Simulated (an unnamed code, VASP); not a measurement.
**P in two plane-wave programs**

One calculation is typed for both programs; each brings its own data sets. How far apart do they land? The cell is taken from a series of runs on this material, whose earlier steps may have relaxed, scaled, displaced or heated it; both programs get it as it stands.

Method: plane waves, with VASP 6.6.1 beside it; HSE06, in the unnamed code.

### Step 1. Set-up

The cell holds 4 atoms: 4 P. Its edges and angles: a = 4.439 Å, b = 3.297 Å, c = 27.400 Å, α = 90.0°, β = 90.0°, γ = 90.0°. It derives from P. Vacuum lies along c.

### Step 2. The unnamed code: G0W0 gap, HSE06

The unnamed code runs on its default PAW (the set named soft_2) files.

Quasiparticle shifts depend on high empty states and on the cores, so they are the hardest test of two PAW sets.

Contents of input.yaml:

```yaml
crystal:
  lattice:
    - [4.4390622987, 0.0, 0.0]
    - [0.0, 3.2970572555, 0.0]
    - [0.0, 0.0, 27.4]
  atoms:
    - { symbol: P, position: [0.4175124655, 0.3983795, 0.4612794121] }
    - { symbol: P, position: [0.0824875345, 0.8983795, 0.4612794121] }
    - { symbol: P, position: [0.9175124655, 0.8983795, 0.5387205879] }
    - { symbol: P, position: [0.5824875345, 0.3983795, 0.5387205879] }
  periodic: [true, true, false]
kpoints:
  mp_grid: { grid: [6, 8, 1] }
hamiltonian:
  xc: hse06
scf:
  occupations: { method: fixed }
gw:
  n_empty_bands: 302
  ecut_chi: 48.0
  qp_bands: [v2, c2]
  qp_kpoints: band_edges
  screening: { model: contour_deformation }
```

Run with:

```sh
> dft run input.yaml --threads 2 --pin off --max-ram 92160MiB --backend cuda --devices 1 --max-vram 13GiB --events-out ev --progress --plain --runs-dir out
```

Numbers of over 12 decimals in the logs are rounded to 6 here.

Output:

```text
GPUs: using 1 of 1 available (devices: 1).
Engine: dft, x86_64-unknown-linux-gnu
Pseudopotentials: kind: paw
Pseudopotential: P, paw, valence charge 5, recommended cutoff 420 eV (normal), P.paw
Functional definition: HSE06
  parameter a = 0.25
  parameter omega = 0.11/bohr
  exchange = pbe_x - a*pbe_x_sr(omega) + a*exact_x_sr(omega)
  correlation = pbe_c
davidson cushion auto → on  (no smearing: the cushion is to keep the highest requested band from converging to the state above it; pin scf.eigensolver.cushion to override)
device memory: the entry about to start is reckoned to put 1.5 GiB on a device that reports 57.0 GiB free (of which the cap on the GPU budget leaves the run 13.0 GiB)
GPU FFT provider: cuFFT
GPU libraries: cuBLAS 13.8.2, cuFFT 12.4.0, cuSOLVER 12.3.4
Crystal: 4 atoms, lattice volume = 401.022 Å³
Basis set: ecut = 420 eV, 7891 PW (Γ)
Bands: 14, of which v1, the nominal top of the filled ones, is band 10 counted from 1 (9 counted from 0)
Symmetry: 8 space group operations
Space group: Pmna (ITA 53), of the structure as read, at distance tolerance 7.4e-5 Å
k-points: 20 of 48
Non-local potential: P, projectors of the file, l = 0: 2, l = 1: 2, l = 2: 2
PAW form: soft (Blöchl's): semilocal exchange-correlation on the pseudo side does not see the compensation charge
PAW frozen core: P, regenerated for the run's functional, and the local potential with it (the file was generated under x = pbe(κ = 0.804, μ = 0.219515), c = pbe(β = 0.066725))
PAW one-centre angular grid: P, 110 points (default); XC on 64 Gauss nodes
Initial density: superposition of atomic densities (neutral atoms: chi_scale 0, normalization atom), corrected by the library's trained network
Initial wavefunctions: pseudopotential atomic-orbital guess
GPU buffer pool allocated for 138240 grid points (all kernels)
GPU transforms: local potential and band sums: pruned to the plane-wave sphere, on 30×24×192
Functional: x = pbe(κ = 0.804, μ = 0.219515), c = pbe(β = 0.066725), warm-up for x = pbe(κ = 0.804, μ = 0.219515) + 0.25 (exact − pbe) at short range (hse, ω = 0.207870 Å⁻¹), c = pbe(β = 0.066725); HSE06 as pw.x's `hse` composes it (authors' and Libxc's form: `xc: wpbeh`)
SCF iter   1: F=—  HF=-3022.623389 eV  |F-HF|=—  |Δ(HF+E_count)|=         —  Δρ=1.25e-3  dr2=8.17e-3  ethr=1.77e-3  ⟨swp⟩=8.1  Hψ=1670  notcnv=0
preconditioner: auto → none  [insulator: Δε(μ)=0.729 eV  Ē_g=8.841 eV  n_scr=28 (ndim 8)  ℏωp=8.3 eV  f_vac=0.756]
SCF iter   2: F=—  HF=-3022.624103 eV  |F-HF|=—  |Δ(HF+E_count)|=   7.14e-4  Δρ=5.41e-4  dr2=1.63e-3  ethr=4.08e-5  ⟨swp⟩=4.5  Hψ=1046  notcnv=0  defer=1
SCF iter   3: F=—  HF=-3022.623899 eV  |F-HF|=—  |Δ(HF+E_count)|=   2.04e-4  Δρ=2.82e-4  dr2=2.14e-4  ethr=8.14e-6  ⟨swp⟩=3.4  Hψ=828  notcnv=0
SCF iter   4: F=-3022.623988 eV  HF=-3022.623960 eV  |F-HF|=2.80e-5  |Δ(HF+E_count)|=   6.08e-5  Δρ=1.17e-4  dr2=3.06e-5  ethr=1.07e-6  ⟨swp⟩=3.0  Hψ=779  notcnv=0
SCF 1 stopped early in 4 iterations: F = -3022.623988 eV  dr2 = 3.06e-5
  greatest PAW one-centre occupation: 0.810 electrons in one spin orbital (limit 2), on the P atom at site 3 (counted from 0), in its partial waves of l = 0
device memory: the entry about to start is reckoned to put 2.1 GiB (of the 2.3 GiB reckoned in all, the device holds 0.2 GiB already) on a device that reports 60.0 GiB free (of which the cap on the GPU budget leaves the run 12.8 GiB)
GPU FFT provider: cuFFT
GPU libraries: cuBLAS 13.8.2, cuFFT 12.4.0, cuSOLVER 12.3.4
Initial density: handed on by an earlier stage of this run
Initial wavefunctions: those handed on with the density
GPU buffer pool allocated for 138240 grid points (all kernels)
GPU transforms: local potential and band sums: pruned to the plane-wave sphere, on 30×24×192
Functional: x = pbe(κ = 0.804, μ = 0.219515) + 0.25 (exact − pbe) at short range (hse, ω = 0.207870 Å⁻¹), c = pbe(β = 0.066725); HSE06 as pw.x's `hse` composes it (authors' and Libxc's form: `xc: wpbeh`)
Exchange kernel: α = 0.2500, screened, ω = 0.2079 Å⁻¹, Wigner–Seitz truncation, v(0) = 1046.9056 eV·Å³, q-mesh 6×8×1, nearest image of the exchange supercell L = 26.38 Å, pair-density grid 30×24×192, without the augmentation charges, whose exchange is taken in its separable form by FFT convolution over the k-point mesh (the finest that the files' search goes to), smooth part of the exact exchange by density-matrix convolution in up to 7.84 GiB of GPU memory as planned if the GPU has room (build and FFT work areas not counted)
Frozen-core exchange: fock
SCF iter   1: F=—  HF=-3024.410862 eV  |F-HF|=—  |Δ(HF+E_count)|=         —  Δρ=1.80e-3  dr2=1.27e-2  ethr=1.53e-6  ⟨swp⟩=8.4  Hψ=1734  notcnv=0
preconditioner: auto → none  [insulator: Δε(μ)=1.331 eV  Ē_g=10.250 eV  n_scr=28 (ndim 8)  ℏωp=8.3 eV  f_vac=0.753]
[...]
hybrid outer 1: dexx = +1.081e-2 eV, tail = 9.36e-6 eV
GPU FFT provider: cuFFT
GPU libraries: cuBLAS 13.8.2, cuFFT 12.4.0, cuSOLVER 12.3.4
GPU buffer pool allocated for 138240 grid points (all kernels)
GPU transforms: local potential and band sums: pruned to the plane-wave sphere, on 30×24×192
[...]
Exchange-term sweep: 15 of 20 (spin, k) points
Exchange-term sweep: 16 of 20 (spin, k) points
Exchange-term sweep: 17 of 20 (spin, k) points
Exchange-term sweep: 18 of 20 (spin, k) points
Exchange-term sweep: 19 of 20 (spin, k) points
Exchange-term sweep: 20 of 20 (spin, k) points
G₀W₀ screening: q 1/20
[... further progress lines ...]
hybrid SCF converged: 2 outer / 9 inner (+4 warm-up), last move |dexx| = 9.07e-7 eV, tail = 1.44e-7 eV
Stability not checked: this state was not tested for a lower state beside it, because the functional holds exact exchange (a hybrid, or Hartree-Fock), whose exchange loop this test does not read (fock_operator; see scf.lower_state_search)
Free energy (F): -3024.414685 eV
Frozen-core exchange: fock
Harris-Foulkes:  -3024.414685 eV  (|F-HF|=5.13e-8)
Internal energy: -3024.414685 eV  (E = F + TS)
E sigma→0 (E₀):  -3024.414685 eV
Fermi energy:    -5.347315 eV
--- Per-component energies (eV) ---
  E_band       = -243.829557
  E_kinetic    = 278.979488
  E_local      = -13761.984763  (includes V_loc(G=0)·N_el)
  E_nonlocal   = 133.969072
  E_hartree    = 6698.098372
  E_xc         = -199.551364
  E_vxc        = -196.079979  (∫ρ·V_xc dr)
  E_exx        = -32.055244  (= α·E_x^exact, valence–valence)
  E_paw        = -2291.883830  (= ΣΔE_a)
  E_vpaw       = -30.811334  (= ΣTr[D̂ρ^β])
  E_aug_tail   = 0.000013  (compensation charges beyond the density's cutoff)
  E_ewald      = 6150.316180
  E_core_change = -0.302608  (= ΣΔE_core)
  E_smearing   = -0.000000  (= −TS)
  E_closure    = -0.000000  (closes the sum)
  Σ components = -3024.414685   (vs F -3024.414685, Δ=-4.55e-13)
--- Band table (eV; the first three rows and the last of 20) ---
  k-point 0: bands = [... 6 lower, -9.1392, -7.4015, -7.2744, -5.3473, -3.9521, -3.0715]
  k-point 1: bands = [... 6 lower, -10.0636, -8.1571, -7.3108, -5.4169, -3.7550, -2.0047]
  k-point 2: bands = [... 6 lower, -9.8299, -8.6030, -7.2299, -5.8658, -3.4023, -3.1785]
  k-point 19: bands = [... 6 lower, -10.7147, -10.7147, -6.8078, -6.8078, -2.1616, -2.1616]
  the weakly bound empty levels are not read free of the cell's end (exact_exchange)
  guard bands above this table: 2 of the run's 14 bands. The solve was not asked for them (output.publish_guard_bands: true or output.eigenvalues: true publishes all)
--- G₀W₀: contour deformation, 6 samples at zero and on the imaginary axis and 1 off it, 48 q-points, 302 empty bands' worth ---
  eigenvalues of the whole cell's RPA ε∞ on this k-mesh (on a slab, of 1 + 4πα/V) = 1.1542, 2.6676, 3.2118; static W/v taken at q = 0 is 0.557080
  gw.qp_kpoints: band_edges: 10 of 20 stored k-points solved, in 1 pass; an edge of the gap read off the rows below is read off those points alone
    valence top: of the k-points left out ik 11 came nearest to being solved in a further pass, in band 10 (counted from 1, as in the quasiparticle table): it holds the edge there only if its correction is more favourable than any solved in that band by at least 0.678 eV; those differ by 0.079 eV
    conduction bottom: of the k-points left out ik 4 came nearest to being solved in a further pass, in band 11 (counted from 1, as in the quasiparticle table): it holds the edge there only if its correction is more favourable than any solved in that band by at least 0.591 eV; those differ by 0.142 eV
    ik  band        ε_KS         Σx   Σc(E_QP)       V_xc       Z   E_QP_lin       E_QP  E_QP is
     0     9     -7.2744   -16.9768     1.6259   -15.4491  0.7598    -7.1764    -7.1761  root
     0    10     -5.3473   -15.3324     1.1529   -14.1369  0.7611    -5.3900    -5.3899  root
     0    11     -3.9521    -7.3698    -2.8743   -10.7665  0.7744    -3.4212    -3.4297  root
     0    12     -3.0715    -7.6376    -3.5248   -11.7686  0.7723    -2.4522    -2.4652  root
     1     9     -7.3108   -14.9833     1.8156   -13.0444  0.7388    -7.4346    -7.4341  root
     1    10     -5.4169   -15.6270     1.2280   -14.3692  0.7597    -5.4468    -5.4467  root
     1    11     -3.7550    -7.3274    -2.9461   -10.7987  0.7733    -3.2210    -3.2298  root
     1    12     -2.0047    -8.4332    -3.7006   -12.7631  0.7520    -1.3596    -1.3754  root
     2     9     -7.2299   -15.3929     1.8166   -13.4926  0.7417    -7.3138    -7.3136  root
     2    10     -5.8658   -15.7499     1.3627   -14.3590  0.7552    -5.8940    -5.8940  root
     2    11     -3.4023    -7.9353    -3.2846   -11.7947  0.7701    -2.8165    -2.8276  root
     2    12     -3.1785    -7.2587    -3.1492   -10.9407  0.7692    -2.6362    -2.6458  root
     3     9     -7.5583   -15.4871     1.8157   -13.6176  0.7353    -7.6122    -7.6121  root
     3    10     -6.7328   -15.5834     1.5749   -13.9655  0.7449    -6.7759    -6.7759  root
     3    11     -3.6365    -7.6586    -3.0873   -11.2752  0.7739    -3.0983    -3.1072  root
     3    12     -2.8469    -7.0408    -3.4877   -11.0566  0.7703    -2.3094    -2.3189  root
     5     9     -6.5939   -15.4495     1.5620   -13.8087  0.7495    -6.6728    -6.6726  root
     5    10     -6.2437   -14.9938     1.2948   -13.6373  0.7514    -6.3054    -6.3053  root
     5    11     -3.2092    -7.3382    -2.8923   -10.7346  0.7710    -2.6963    -2.7052  root
     5    12     -2.9251    -7.5161    -3.5826   -11.7029  0.7718    -2.3077    -2.3209  root
     9     9     -7.0742   -15.6458     1.7619   -13.8280  0.7415    -7.1302    -7.1301  root
     9    10     -7.0742   -15.6458     1.7619   -13.8280  0.7415    -7.1302    -7.1301  root
     9    11     -3.3776    -7.4108    -3.3139   -11.2654  0.7728    -2.8273    -2.8370  root
     9    12     -3.3776    -7.4108    -3.3139   -11.2654  0.7728    -2.8273    -2.8370  root
[...]
16     9     -6.3512   -16.0516     1.4968   -14.5584  0.7558    -6.3476    -6.3476  root
    16    10     -6.3512   -16.0516     1.4968   -14.5584  0.7558    -6.3476    -6.3476  root
    16    11     -1.7565    -8.5285    -3.7536   -12.9279  0.7546    -1.0938    -1.1107  root
    16    12     -1.7565    -8.5285    -3.7536   -12.9279  0.7546    -1.0938    -1.1107  root
    19     9     -6.8078   -15.5831     1.7533   -13.7548  0.7433    -6.8830    -6.8828  root
    19    10     -6.8078   -15.5831     1.7533   -13.7548  0.7433    -6.8830    -6.8828  root
    19    11     -2.1616    -7.1630    -3.4702   -11.1884  0.7643    -1.5944    -1.6064  root
    19    12     -2.1616    -7.1630    -3.4702   -11.1884  0.7643    -1.5944    -1.6064  root
```

Wall time 3.2 min (1 × NVIDIA H100 80GB HBM3 (shared by up to 6 runs) with 2 threads of AMD EPYC 7R13 (Zen 3), shared host); peak memory 2.8 GiB.

(Part 1 of 2 ends here.)

[Lines on the potential files, build, host, timing and source positions are cut from VASP's logs without a mark.]

[Logs are printed without paths, hosts, clocks, repeated set-up lines and the standing remarks that a program may print on its own settings, such as how far it seeks lower states.]

[Hosts, paths, dates, database ids (printed as entryN), source tags and the programs' standing remarks are cut or masked in the printed files.]

[VASP runs that did not converge can be left out without a line of their own.]
